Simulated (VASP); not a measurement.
# YNi5 (P6/mmm) in VASP: reference runs

Aim: a first look at YNi5 with PBE, on the cell as given and on a disturbed one.

All numbers are computed with VASP 6.6.1; they aren't measurements. Logs are shortened: lines on timing, memory, paths and dates and some standing lists are left out, and cuts for length are marked.

## Step 1: The crystal as given

Symmetry: P6/mmm, No. 191, hexagonal system. Conventional cell: a = 4.880 Å, b = 4.880 Å, c = 3.980 Å, α = 90.00°, β = 90.00°, γ = 120.00°. Around Y (site symmetry 6/mmm) lie 18 Ni at 2.82 to 3.15 Å. Around Ni (site symmetry -6m2) lie 6 Ni at 2.44 Å. Ni (site symmetry mmm) is surrounded by 8 Ni at 2.44 Å.

## Step 2: Single point, PBE, collinear spin, ferromagnetic start

File INCAR:

```
ALGO = Normal
EDIFF = 1E-7
ENCUT = 520
GGA = PE
ISIF = 2
ISMEAR = -1
ISPIN = 2
LASPH = T
LCHARG = F
LMAXMIX = 4
LORBIT = 11
LREAL = F
LWAVE = F
MAGMOM = 0 1 1 1 1 1
NBANDS = 44
NELM = 100
PREC = Accurate
SIGMA = 0.05
```

File KPOINTS:

```
k-points
0
Gamma
  6 6 7
```

File POSCAR:

```
YNi5
1.0
    4.8800000000      0.0000000000      0.0000000000
   -2.4400000000      4.2262039705      0.0000000000
    0.0000000000      0.0000000000      3.9800000000
Y Ni
1 5
Direct
    0.0000000000      0.0000000000      0.0000000000
    0.6666666667      0.3333333333      0.0000000000
    0.3333333333      0.6666666667      0.0000000000
    0.0000000000      0.5000000000      0.5000000000
    0.5000000000      0.5000000000      0.5000000000
    0.5000000000      0.0000000000      0.5000000000
```

Potentials or basis: VASP PAW PBE potentials, release 64 (Y_sv, Ni).

The run is started by

```
> cat potpaw_PBE.64/Y_sv/POTCAR potpaw_PBE.64/Ni/POTCAR > POTCAR
> mpirun -np 1 vasp_std > vasp.out
```

OUTCAR:

```text
EDIFF = 1E-7
   ENCUT = 520
   GGA = PE
   ISIF = 2
   ISMEAR = -1
   ISPIN = 2
   LASPH = T
   LORBIT = 11
   LREAL = F
   NELM = 100
   PREC = Accurate

 ion  position               nearest neighbor table
   1  0.000  0.000  0.000-   2 2.82   3 2.82   2 2.82   3 2.82   2 2.82   3 2.82   6 3.15   6 3.15
                             6 3.15   6 3.15   4 3.15   4 3.15   4 3.15   4 3.15   5 3.15   5 3.15
   2  0.667  0.333  0.000-   4 2.44   4 2.44   6 2.44   6 2.44   5 2.44   5 2.44   3 2.82   1 2.82
                             3 2.82   1 2.82   1 2.82   3 2.82
   3  0.333  0.667  0.000-   4 2.44   4 2.44   6 2.44   6 2.44   5 2.44   5 2.44   1 2.82   2 2.82
                             2 2.82   1 2.82   1 2.82   2 2.82
   4  0.000  0.500  0.500-   2 2.44   3 2.44   2 2.44   3 2.44   5 2.44   5 2.44   6 2.44   6 2.44
                             1 3.15   1 3.15   1 3.15   1 3.15
   5  0.500  0.500  0.500-   2 2.44   3 2.44   2 2.44   3 2.44   4 2.44   4 2.44   6 2.44   6 2.44
                             1 3.15   1 3.15   1 3.15   1 3.15
   6  0.500  0.000  0.500-   2 2.44   3 2.44   2 2.44   3 2.44   4 2.44   5 2.44   5 2.44   4 2.44
                             1 3.15   1 3.15   1 3.15   1 3.15

  LATTYP: Found a hexagonal cell.
 ALAT       =     4.8800000000
 C/A-ratio  =     0.8155737705

  Lattice vectors:

 A1 = (   4.8800000000,   0.0000000000,   0.0000000000)
 A2 = (  -2.4400000000,   4.2262039705,   0.0000000000)
 A3 = (   0.0000000000,   0.0000000000,   3.9800000000)

Analysis of symmetry for initial positions (statically):
=====================================================================
 Subroutine PRICEL returns:
 Original cell was already a primitive cell.

 Routine SETGRP: Setting up the symmetry group for a
 hexagonal supercell.

 Subroutine GETGRP returns: Found 24 space group operations
 (whereof 24 operations were pure point group operations)
 out of a pool of 24 trial point group operations.

The static configuration has the point symmetry D_6h.

Analysis of symmetry for dynamics (positions and initial velocities):
=====================================================================
 Subroutine PRICEL returns:
 Original cell was already a primitive cell.

 Routine SETGRP: Setting up the symmetry group for a
 hexagonal supercell.

 Subroutine GETGRP returns: Found 24 space group operations
 (whereof 24 operations were pure point group operations)
 out of a pool of 24 trial point group operations.

The dynamic configuration has the point symmetry D_6h.

Analysis of structural, dynamic, and magnetic symmetry:
=====================================================================
 Subroutine PRICEL returns:
[... 160 lines left out ...]
  ---------------------------------------------------
  free energy    TOTEN  =       -35.77562540 eV

  energy without entropy =      -35.72263696  energy(sigma->0) =      -35.74913118

 E-fermi :   7.2905     XC(G=0): -12.1853

 val. band max:        7.2903488825   @ k =   0.0000   0.0000   0.4286
 cond. band min:       7.2906746120   @ k =   0.1667  -0.0000   0.1429
 fundamental gap:      0.0003257296
 Fermi energy:         7.2904532602

 spin component 1

 k-point     1 :       0.0000    0.0000    0.0000
  band No.  band energies     occupation
      1     -34.7010      1.00000
      2     -14.7312      1.00000
      3     -14.7312      1.00000
      4     -14.7096      1.00000
      5      -0.5299      1.00000
      6       2.9946      1.00000
[... 1069 lines left out ...]
     41      15.1644      0.00000
     42      15.6264      0.00000

 [... further k-points ...]

 spin component 2

 k-point     1 :       0.0000    0.0000    0.0000
  band No.  band energies     occupation
      1     -34.7271      1.00000
      2     -14.7641      1.00000
      3     -14.7641      1.00000
      4     -14.7428      1.00000
      5      -0.5467      1.00000
      6       3.1772      1.00000
[... 1069 lines left out ...]
     41      15.2656      0.00000
     42      15.7150      0.00000

 [... further k-points ...]

 [bands above 42 left out]

------------------------ aborting loop because EDIFF is reached ----------------------------------------

  FORCE on cell =-STRESS in cart. coord.  units (eV):
  Direction    XX          YY          ZZ          XY          YZ          ZX
  --------------------------------------------------------------------------------------
  -------------------------------------------------------------------------------------
  Total        0.0173889      0.0173889     -0.5094747      0.0000000      0.0000000      0.0000000
  in kB        0.3394144      0.3394144     -9.9444284      0.0000000      0.0000000      0.0000000
  external PRESSURE =      -3.0885332 kB  Pullay stress =       0.0000000 kB

 VOLUME and BASIS-vectors are now :
 -----------------------------------------------------------------------------
  energy-cutoff  :      520.00
  volume of cell :       82.08
      direct lattice vectors                 reciprocal lattice vectors
     4.880000000  0.000000000  0.000000000     0.204918033  0.118309481  0.000000000
    -2.440000000  4.226203971  0.000000000     0.000000000  0.236618963  0.000000000
     0.000000000  0.000000000  3.980000000     0.000000000  0.000000000  0.251256281

 POSITION                                       TOTAL-FORCE (eV/Angst)
 -----------------------------------------------------------------------------------
      0.00000      0.00000      0.00000         0.000000      0.000000     -0.000000
      2.44000      1.40873      0.00000         0.000000      0.000000      0.000000
     -0.00000      2.81747      0.00000        -0.000000      0.000000     -0.000000
     -1.22000      2.11310      1.99000         0.000000      0.000000     -0.000000
      1.22000      2.11310      1.99000         0.000000      0.000000     -0.000000
      2.44000      0.00000      1.99000         0.000000      0.000000     -0.000000
 -----------------------------------------------------------------------------------
    total drift:                                0.000000      0.000000      0.000000

  FREE ENERGIE OF THE ION-ELECTRON SYSTEM (eV)
  ---------------------------------------------------
  free  energy   TOTEN  =       -35.7756254007 eV

  energy  without entropy=      -35.7226369636  energy(sigma->0) =      -35.74913118

 total charge

# of ion       s       p       d       f       tot
--------------------------------------------------
    1        2.219   6.395   0.988   0.053   9.656
    2        0.527   0.443   8.370   0.000   9.340
    3        0.527   0.443   8.370   0.000   9.340
    4        0.530   0.465   8.322   0.000   9.316
    5        0.530   0.465   8.322   0.000   9.316
    6        0.530   0.465   8.322   0.000   9.316
--------------------------------------------------
tot          4.862   8.676  42.693   0.053  56.284

 magnetization (x)

# of ion       s       p       d       f       tot
--------------------------------------------------
    1       -0.002  -0.019  -0.048  -0.002  -0.071
    2       -0.000  -0.012   0.296   0.000   0.284
    3       -0.000  -0.012   0.296   0.000   0.284
    4       -0.002  -0.009   0.388   0.000   0.378
    5       -0.002  -0.009   0.388   0.000   0.378
    6       -0.002  -0.009   0.388   0.000   0.378
--------------------------------------------------
tot         -0.008  -0.068   1.708  -0.002   1.630
```

OSZICAR:

```text
N       E                     dE             d eps       ncg     rms          rms(c)
DAV:   1     0.466891511735E+03    0.46689E+03   -0.27279E+04  4928   0.185E+03
DAV:   2    -0.488011964854E+00   -0.46738E+03   -0.44370E+03  4928   0.391E+02
DAV:   3    -0.395956978581E+02   -0.39108E+02   -0.35987E+02  5336   0.134E+02
[... 26 lines left out ...]
DAV:  30    -0.357756238488E+02   -0.27596E-05   -0.20107E-06  6596   0.125E-02    0.133E-02
DAV:  31    -0.357756247139E+02   -0.86506E-06   -0.45978E-07  4748   0.691E-03    0.785E-03
DAV:  32    -0.357756252001E+02   -0.48621E-06   -0.36409E-07  3792   0.667E-03    0.460E-03
DAV:  33    -0.357756253956E+02   -0.19547E-06   -0.50391E-07  4288   0.709E-03    0.662E-04
DAV:  34    -0.357756254007E+02   -0.51186E-08   -0.76542E-08  3076   0.230E-03
   1 F= -.35775625E+02 E0= -.35749131E+02  d E =-.529884E-01  mag=     1.5700
```

stdout:

```text
POSCAR found type information on POSCAR Y Ni
 POSCAR found :  2 types and       6 ions
 scaLAPACK will be used
 LDA part: xc-table for (Slater+PW92), standard interpolation
 POSCAR, INCAR and KPOINTS ok, starting setup
 FFT: planning ... GRIDC
 FFT: planning ... GRID_SOFT
 FFT: planning ... GRID
 WAVECAR not read
 entering main loop
```

It took 3.8 min on 1 thread of Intel Xeon 6975P-C (Granite Rapids), shared host; peak memory 0.33 GiB.

Results:

```yaml
Free_energy: -35.7756 eV
Pressure: -0.3 GPa
Band_gap_on_the_k_mesh: none (metal or under the smearing width)
Net_moment: 1.57 μB per cell
Site_moments: Y -0.07; Ni +0.28, +0.38 μB
Valence_electrons_inside_the_program's_atomic_spheres: Y 9.66; Ni 9.34, 9.32
```

(Part 1 of 2 ends here.)
